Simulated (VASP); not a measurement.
# MnBr2 (P-3m1) in VASP: a series of runs

The runs below take MnBr2 through single point, with r2SCAN.

Program: VASP 6.6.1. These are calculated values, not measurements. Logs are shortened: lines on timing, memory, paths and dates and some standing lists are left out, and cuts for length are marked.

## Step 1: The cell of the first run

Symmetry: P-3m1, No. 164, trigonal system. The conventional cell has a = 3.424 Å, b = 3.424 Å, c = 5.548 Å, α = 90.00°, β = 90.00°, γ = 120.00°. Mn (site symmetry -3m) has 6 Br at 2.41 Å within 3.2 Å. Within 3.2 Å of Br (site symmetry 3m) lie 3 Mn at 2.41 Å.

## Step 2: Single point, r2SCAN, collinear spin, ferromagnetic start (18.77 Å³/atom)

POSCAR reads:

```
MnBr2
1.0
    3.4237932264      0.0000000000      0.0000000000
   -1.7118966132      2.9650919114      0.0000000000
    0.0000000000      0.0000000000      5.5479790762
Mn Br
1 2
Direct
    0.0000000000      0.0000000000      0.0000000000
    0.3333333333      0.6666666667      0.2500000000
    0.6666666667      0.3333333333      0.7500000000
```

INCAR.step1 reads:

```
PREC     = Accurate       # precision mode
ENCUT    = 520            # plane-wave cutoff, eV
ISMEAR   = -1             # smearing method
SIGMA    = 0.03           # smearing width, eV
LREAL    = F              # projectors in reciprocal space
LASPH    = T              # aspherical terms in the spheres
NELM     = 150            # most SCF steps
ISPIN    = 2              # spin polarisation
MAGMOM   = 4 0 0          # initial moments
LMAXMIX  = 4              # l up to which the mixer works
NBANDS   = 24             # bands
GGA      = PE             # functional
ALGO     = Normal         # electronic algorithm
EDIFF    = 1E-4           # SCF threshold, eV
LWAVE    = T              # write WAVECAR
LCHARG   = F              # write CHGCAR
```

INCAR.step2 reads:

```
PREC     = Accurate       # precision mode
ENCUT    = 520            # plane-wave cutoff, eV
EDIFF    = 1E-7           # SCF threshold, eV
ISMEAR   = -1             # smearing method
SIGMA    = 0.03           # smearing width, eV
LREAL    = F              # projectors in reciprocal space
LASPH    = T              # aspherical terms in the spheres
NELM     = 150            # most SCF steps
ALGO     = Normal         # electronic algorithm
ISIF     = 2              # what is computed and relaxed
LWAVE    = F              # write WAVECAR
LCHARG   = F              # write CHGCAR
ISPIN    = 2              # spin polarisation
MAGMOM   = 4 0 0          # initial moments
LORBIT   = 11             # projections on sites
LMAXMIX  = 4              # l up to which the mixer works
METAGGA  = R2SCAN         # meta-GGA
LMIXTAU  = T            
NBANDS   = 24             # bands
ISTART   = 1
```

KPOINTS reads:

```
Automatic mesh
0
Gamma
  8 8 4
```

Potentials or basis: VASP PAW PBE potentials, release 64 (Mn_pv, Br).

On the command line:

```
> cat potpaw_PBE.64/Mn_pv/POTCAR potpaw_PBE.64/Br/POTCAR > POTCAR
> cp INCAR.step1 INCAR
> mpirun -np 1 vasp_std > vasp.out
> cp INCAR.step2 INCAR
> mpirun -np 1 vasp_std > vasp.out
```

OUTCAR:

```text
PREC = Accurate
   ENCUT = 520
   EDIFF = 1E-7
   ISMEAR = -1
   LREAL = F
   LASPH = T
   NELM = 150
   ISIF = 2
   ISPIN = 2
   LORBIT = 11
   METAGGA = R2SCAN
   ISTART = 1

 ion  position               nearest neighbor table
   1  0.000  0.000  0.000-   2 2.41   3 2.41   3 2.41   2 2.41   3 2.41   2 2.41
   2  0.333  0.667  0.250-   1 2.41   1 2.41   1 2.41
   3  0.667  0.333  0.750-   1 2.41   1 2.41   1 2.41

  LATTYP: Found a hexagonal cell.
 ALAT       =     3.4237932264
 C/A-ratio  =     1.6204188481

  Lattice vectors:

 A1 = (   3.4237932264,   0.0000000000,   0.0000000000)
 A2 = (  -1.7118966132,   2.9650919114,   0.0000000000)
 A3 = (   0.0000000000,   0.0000000000,   5.5479790762)

Analysis of symmetry for initial positions (statically):
=====================================================================
 Subroutine PRICEL returns:
 Original cell was already a primitive cell.

 Routine SETGRP: Setting up the symmetry group for a
 hexagonal supercell.

 Subroutine GETGRP returns: Found 12 space group operations
 (whereof 12 operations were pure point group operations)
 out of a pool of 24 trial point group operations.

The static configuration has the point symmetry D_3d.

Analysis of symmetry for dynamics (positions and initial velocities):
=====================================================================
 Subroutine PRICEL returns:
 Original cell was already a primitive cell.

 Routine SETGRP: Setting up the symmetry group for a
 hexagonal supercell.

 Subroutine GETGRP returns: Found 12 space group operations
 (whereof 12 operations were pure point group operations)
 out of a pool of 24 trial point group operations.

The dynamic configuration has the point symmetry D_3d.

Analysis of structural, dynamic, and magnetic symmetry:
=====================================================================
 Subroutine PRICEL returns:
 Original cell was already a primitive cell.

 Routine SETGRP: Setting up the symmetry group for a
 hexagonal supercell.

 Subroutine GETGRP returns: Found 12 space group operations
 (whereof 12 operations were pure point group operations)
 out of a pool of 24 trial point group operations.

The overall configuration has the point symmetry D_3d.

 Subroutine INISYM returns: Found 12 space group operations
 (whereof 12 operations are pure point group operations),
 and found     1 'primitive' translations

----------------------------------------------------------------------------------------

[... 113 lines left out ...]
     AMIX     =   0.40;   BMIX     =  1.00
     AMIX_MAG =   1.60;   BMIX_MAG =  1.00
  volume/ion in A,a.u.               =      18.77       126.69
  Fermi-wavevector in a.u.,A,eV,Ry     =   1.281256  2.421223 22.335555  1.641617
  Thomas-Fermi vector in A             =   2.413636
   LORBIT       =     11    0 simple, 1 ext, 2 COOP (PROOUT), +10 PAW based schemes
   METAGGA = R2SCAN    functional components
   LHFCALC =     F    Hartree Fock is set to
   AEXX    =    0.0000 exact exchange contribution
   IVDW    =     0    specifies the selected vdW correction
   LEPSILON=     F    determine dielectric tensor
   LRPA    =     F    only Hartree local field effects (RPA)
 spin polarized calculation
  energy-cutoff  :      520.00
  volume of cell :       56.32
 maximum number of plane-waves:      1538
 NGX is ok and might be reduce to    28
   NGX = 13   NGY = 13   NGZ = 21

 number of electron      27.0000011 magnetization       4.9999975

 Free energy of the ion-electron system (eV)
  ---------------------------------------------------
  ext. energy  EPLUGINS =         0.00000000
  ---------------------------------------------------
  free energy    TOTEN  =       -43.30720698 eV

  energy without entropy =      -43.30720686  energy(sigma->0) =      -43.30720692

 E-fermi :   6.5395     XC(G=0): -11.1151

 val. band max:        6.2104314665   @ k =   0.0000   0.0000   0.5000
 cond. band min:       6.9101661124   @ k =   0.5000   0.0000   0.5000
 fundamental gap:      0.6997346459
 Fermi energy:         6.5395080090

 spin component 1

 k-point     1 :       0.0000    0.0000    0.0000
  band No.  band energies     occupation
      1     -46.5211      1.00000
      2     -46.5210      1.00000
      3     -46.5088      1.00000
      4     -12.4229      1.00000
      5     -10.8410      1.00000
      6      -2.0292      1.00000
[... 637 lines left out ...]
     23      17.4327      0.00000
     24      18.5846      0.00000

 [... further k-points ...]

 spin component 2

 k-point     1 :       0.0000    0.0000    0.0000
  band No.  band energies     occupation
      1     -40.4794      1.00000
      2     -40.4792      1.00000
      3     -40.4592      1.00000
      4     -12.1429      1.00000
      5     -10.5662      1.00000
      6      -1.4619      1.00000
[... 637 lines left out ...]
     23      18.1785      0.00000
     24      19.4327      0.00000

 [... further k-points ...]
[... 5 lines left out ...]
  --------------------------------------------------------------------------------------
  -------------------------------------------------------------------------------------
  Total       11.9070969     11.9070969     11.1907453      0.0000000      0.0000000      0.0000000
  in kB      338.7161988    338.7161988    318.3384462      0.0000000      0.0000000      0.0000000
  external PRESSURE =     331.9236146 kB  Pullay stress =       0.0000000 kB

 VOLUME and BASIS-vectors are now :
 -----------------------------------------------------------------------------
  energy-cutoff  :      520.00
  volume of cell :       56.32
      direct lattice vectors                 reciprocal lattice vectors
     3.423793226  0.000000000  0.000000000     0.292073713  0.168628837  0.000000000
    -1.711896613  2.965091911  0.000000000     0.000000000  0.337257674  0.000000000
     0.000000000  0.000000000  5.547979076     0.000000000  0.000000000  0.180245813

 POSITION                                       TOTAL-FORCE (eV/Angst)
 -----------------------------------------------------------------------------------
      0.00000      0.00000      0.00000         0.000000      0.000000     -0.000000
     -0.00000      1.97673      1.38699        -0.000000     -0.000000      2.683748
      1.71190      0.98836      4.16098        -0.000000      0.000000     -2.683748
 -----------------------------------------------------------------------------------
    total drift:                               -0.000000     -0.000000     -0.000000

  FREE ENERGIE OF THE ION-ELECTRON SYSTEM (eV)
  ---------------------------------------------------
  free  energy   TOTEN  =       -43.3072069782 eV

  energy  without entropy=      -43.3072068619  energy(sigma->0) =      -43.30720692

 total charge

# of ion       s       p       d       tot
------------------------------------------
    1        0.283   6.279   5.075  11.637
    2        1.617   3.412   0.052   5.081
    3        1.617   3.412   0.052   5.081
--------------------------------------------------
tot          3.518  13.102   5.179  21.799

 magnetization (x)

# of ion       s       p       d       tot
------------------------------------------
    1        0.033   0.037   4.265   4.335
    2        0.016   0.131   0.020   0.167
    3        0.016   0.131   0.020   0.167
--------------------------------------------------
tot          0.064   0.298   4.306   4.668
```

OSZICAR.step1:

```text
N       E                     dE             d eps       ncg     rms          rms(c)
DAV:   1     0.243644646650E+03    0.24364E+03   -0.13834E+04  3384   0.111E+03
DAV:   2     0.154442777741E+01   -0.24210E+03   -0.22903E+03  3736   0.315E+02
DAV:   3    -0.131793225845E+02   -0.14724E+02   -0.14595E+02  4200   0.825E+01
DAV:   4    -0.133464511465E+02   -0.16713E+00   -0.16707E+00  3672   0.949E+00
DAV:   5    -0.133484023165E+02   -0.19512E-02   -0.19511E-02  4264   0.105E+00    0.170E+01
DAV:   6    -0.129594018189E+02    0.38900E+00   -0.50756E+00  3816   0.233E+01    0.123E+01
DAV:   7    -0.128799499309E+02    0.79452E-01   -0.12998E+00  3832   0.136E+01    0.800E+00
DAV:   8    -0.128940508842E+02   -0.14101E-01   -0.54657E-02  4016   0.199E+00    0.363E+00
DAV:   9    -0.128896887352E+02    0.43621E-02   -0.36765E-02  4016   0.189E+00    0.684E-01
DAV:  10    -0.128919920392E+02   -0.23033E-02   -0.12609E-02  3920   0.740E-01    0.239E-01
DAV:  11    -0.128922133870E+02   -0.22135E-03   -0.86835E-04  3824   0.190E-01    0.152E-01
DAV:  12    -0.128922464549E+02   -0.33068E-04   -0.17500E-04  3040   0.803E-02
   1 F= -.12892246E+02 E0= -.12889692E+02  d E =-.510973E-02  mag=     4.7245
```

Wall time 3.8 min (1 thread of Intel Xeon 6975P-C (Granite Rapids), shared host); peak memory 0.25 GiB.

What came out:

| Quantity | Value |
| --- | --- |
| Free energy | -43.3072 eV |
| Pressure | 33.2 GPa |
| Largest force | 2.684 eV/Å |
| Band gap on the k mesh | 0.70 eV (least direct gap 0.86 eV) |
| Net moment | 5.00 μB per cell |
| Site moments | Mn +4.33; Br +0.17 μB |
| Valence electrons inside the program's atomic spheres | Mn 11.64; Br 5.08 |

Forces on the atoms (eV/Å):
```
Mn   0.000  0.000  0.000
Br   0.000  0.000  2.684
Br   0.000  0.000 -2.684
```

Levels at points of the mesh, in eV from the valence-band top:
Spin up:
```tsv
k point	band 12	band 13	band 14	band 15	band 16	band 17	band 18	band 19	band 20	band 21
(0.00, 0.00, 0.00)	-2.46	-2.46	-2.26	-0.29	-0.29	4.54	4.63	8.19	8.19	10.32
(0.50, 0.00, 0.00)	-3.54	-3.14	-2.80	-0.72	-0.14	4.73	5.48	6.20	8.01	9.85
(0.00, 0.00, 0.50)	-2.70	-2.70	-2.65	0.00	0.00	5.05	6.29	7.94	7.94	9.79
(0.50, 0.00, 0.50)	-3.71	-3.14	-2.85	-0.66	-0.30	4.39	4.53	6.28	7.52	9.94
```
Spin down:
```
           k point  band 8  band 9  band 10  band 11  band 12  band 13  band 14  band 15
(0.00, 0.00, 0.00)   -4.10   -2.19    -2.19    -1.99     1.49     1.49     1.74     3.28
(0.50, 0.00, 0.00)   -5.17   -4.43    -4.18    -3.95     0.72     2.48     2.64     3.61
(0.00, 0.00, 0.50)   -3.98   -3.98    -2.42    -2.42     1.46     1.46     1.97     3.60
(0.50, 0.00, 0.50)   -4.32   -4.32    -3.77    -3.58     0.70     2.45     2.66     3.37
```

Caveat: the cell stands under pressure; the PAW data sets were made with another functional, which shifts forces and pressure a little.

## Step 3: Single point, r2SCAN, collinear spin, ferromagnetic start (20.86 Å³/atom)

This run uses another cell than the first one, of 20.86 Å³/atom.

POSCAR reads:

```
MnBr2
1.0
    3.5461738689      0.0000000000      0.0000000000
   -1.7730869344      3.0710766567      0.0000000000
    0.0000000000      0.0000000000      5.7462869760
Mn Br
1 2
Direct
    0.0000000000      0.0000000000      0.0000000000
    0.3333333333      0.6666666667      0.2500000000
    0.6666666667      0.3333333333      0.7500000000
```

INCAR.step1 reads:

```
PREC = Accurate ; ENCUT = 520
ISMEAR = -1 ; SIGMA = 0.03
LREAL = F ; LASPH = T
NELM = 150 ; ISPIN = 2
MAGMOM = 4 0 0 ; LMAXMIX = 4
NBANDS = 24 ; GGA = PE
ALGO = Normal ; EDIFF = 1E-4
LWAVE = T ; LCHARG = F
```

INCAR.step2 reads:

```
PREC = Accurate ; ENCUT = 520
EDIFF = 1E-7 ; ISMEAR = -1
SIGMA = 0.03 ; LREAL = F
LASPH = T ; NELM = 150
ALGO = Normal ; ISIF = 2
LWAVE = F ; LCHARG = F
ISPIN = 2 ; MAGMOM = 4 0 0
LORBIT = 11 ; LMAXMIX = 4
METAGGA = R2SCAN ; LMIXTAU = T
NBANDS = 24 ; ISTART = 1
```

KPOINTS reads:

```
regular mesh
0
Gamma
  8 8 4
```

Potentials or basis: VASP PAW PBE potentials, release 64 (Mn_pv, Br).

On the command line:

```
> cat potpaw_PBE.64/Mn_pv/POTCAR potpaw_PBE.64/Br/POTCAR > POTCAR
> cp INCAR.step1 INCAR
> mpirun -np 1 vasp_std > vasp.out
> cp INCAR.step2 INCAR
> mpirun -np 1 vasp_std > vasp.out
```

Wall time 3.6 min (1 thread of Intel Xeon 6975P-C (Granite Rapids), shared host); peak memory 0.27 GiB.

It converged, with:

- Free energy: -44.2861 eV
- Pressure: 18.2 GPa
- Largest force: 1.471 eV/Å
- Band gap on the k mesh: 1.40 eV (least direct gap 1.52 eV)
- Net moment: 5.00 μB per cell
- Site moments: Mn +4.40; Br +0.14 μB
- Valence electrons inside the program's atomic spheres: Mn 11.48; Br 5.02

Forces in eV/Å, atoms in the order of the input:
```
Mn   0.000  0.000  0.000
Br   0.000  0.000  1.471
Br   0.000  0.000 -1.471
```

Stress tensor (GPa, compression positive):
```
18.66  0.00  0.00
 0.00 18.66  0.00
 0.00  0.00 17.18
```

Levels at points of the mesh, in eV from the valence-band top:
Spin up:
| k point | band 14 | band 15 | band 16 | band 17 | band 18 | band 19 |
| --- | --- | --- | --- | --- | --- | --- |
| (0.00, 0.00, 0.00) | -1.89 | -0.22 | -0.22 | 4.21 | 4.88 | 8.39 |
| (0.50, 0.00, 0.00) | -2.51 | -0.60 | -0.12 | 4.83 | 5.74 | 6.55 |
| (0.00, 0.00, 0.50) | -2.26 | 0.00 | 0.00 | 5.26 | 5.91 | 8.15 |
| (0.50, 0.00, 0.50) | -2.55 | -0.53 | -0.31 | 4.46 | 5.01 | 6.79 |
Spin down:
```tsv
k point	band 8	band 9	band 10	band 11	band 12	band 13	band 14	band 15
(0.00, 0.00, 0.00)	-3.38	-1.85	-1.85	-1.67	2.08	2.08	2.28	3.50
(0.50, 0.00, 0.00)	-4.36	-3.67	-3.54	-3.26	1.40	2.91	3.03	3.86
(0.00, 0.00, 0.50)	-3.26	-3.26	-2.04	-2.04	2.05	2.05	2.40	3.74
(0.50, 0.00, 0.50)	-3.58	-3.58	-3.20	-3.05	1.41	2.88	3.04	3.62
```

Caveat: the cell stands under pressure; the PAW data sets were made with another functional, which shifts forces and pressure a little. A k mesh can miss the band edges.

## Step 4: Single point, r2SCAN, collinear spin, ferromagnetic start (22.16 Å³/atom)

This run uses another cell than the first one, of 22.16 Å³/atom.

POSCAR reads:

```
MnBr2
1.0
    3.6185646660      0.0000000000      0.0000000000
   -1.8092823330      3.1337689261      0.0000000000
    0.0000000000      0.0000000000      5.8635903882
Mn Br
1 2
Direct
    0.0000000000      0.0000000000      0.0000000000
    0.3333333333      0.6666666667      0.2500000000
    0.6666666667      0.3333333333      0.7500000000
```

INCAR.step1 reads:

```
ALGO = Normal ; EDIFF = 1E-4
ENCUT = 520 ; GGA = PE
ISMEAR = -1 ; ISPIN = 2
LASPH = T ; LCHARG = F
LMAXMIX = 4 ; LREAL = F
LWAVE = T ; MAGMOM = 4 0 0
NBANDS = 24 ; NELM = 150
PREC = Accurate ; SIGMA = 0.03
```

INCAR.step2 reads:

```
ALGO = Normal ; EDIFF = 1E-6
ENCUT = 520 ; ISIF = 2
ISMEAR = -1 ; ISPIN = 2
ISTART = 1 ; LASPH = T
LCHARG = F ; LMAXMIX = 4
LMIXTAU = T ; LORBIT = 11
LREAL = F ; LWAVE = F
MAGMOM = 4 0 0 ; METAGGA = R2SCAN
NBANDS = 24 ; NELM = 150
PREC = Accurate ; SIGMA = 0.03
```

KPOINTS reads:

```
k-points
0
Gamma
  8 8 4
```

On the command line:

```
> cat potpaw_PBE.64/Mn_pv/POTCAR potpaw_PBE.64/Br/POTCAR > POTCAR
> cp INCAR.step1 INCAR
> mpirun -np 1 vasp_std > vasp.out
> cp INCAR.step2 INCAR
> mpirun -np 1 vasp_std > vasp.out
```

It took 3.4 min on 1 thread of Intel Xeon 6975P-C (Granite Rapids), shared host; peak memory 0.28 GiB.

It converged, with:

| Property | Result |
| --- | --- |
| Free energy | -44.6459 eV |
| Pressure | 11.7 GPa |
| Largest force | 0.903 eV/Å |
| Band gap on the k mesh | 1.74 eV (least direct gap 1.86 eV) |
| Net moment | 5.00 μB per cell |
| Site moments | Mn +4.44; Br +0.12 μB |
| Valence electrons inside the program's atomic spheres | Mn 11.40; Br 4.99 |

Forces in eV/Å, atoms in the order of the input:
```
Mn   0.000  0.000  0.000
Br   0.000  0.000  0.903
Br   0.000  0.000 -0.903
```

Stress tensor (GPa, compression positive):
```
12.12  0.00  0.00
 0.00 12.12  0.00
 0.00  0.00 10.95
```

Levels at points of the mesh, in eV from the valence-band top:
Spin up:
```csv
k point,band 14,band 15,band 16,band 17,band 18,band 19
"(0.00, 0.00, 0.00)",-1.68,-0.19,-0.19,4.01,5.06,8.49
"(0.50, 0.00, 0.00)",-2.38,-0.55,-0.12,4.86,5.87,6.76
"(0.00, 0.00, 0.50)",-2.02,0.00,0.00,5.34,5.67,8.25
"(0.50, 0.00, 0.50)",-2.41,-0.47,-0.31,4.49,5.25,7.06
```
Spin down:
```csv
k point,band 9,band 10,band 11,band 12,band 13,band 14
"(0.00, 0.00, 0.00)",-1.65,-1.65,-1.49,2.37,2.37,2.54
"(0.50, 0.00, 0.00)",-3.27,-3.19,-2.90,1.74,3.11,3.21
"(0.00, 0.00, 0.50)",-2.89,-1.83,-1.83,2.35,2.35,2.61
"(0.50, 0.00, 0.50)",-3.18,-2.88,-2.76,1.77,3.09,3.22
```

Caveat: the cell stands under pressure; the PAW data sets were made with another functional, which shifts forces and pressure a little.

(Part 1 of 2 ends here.)
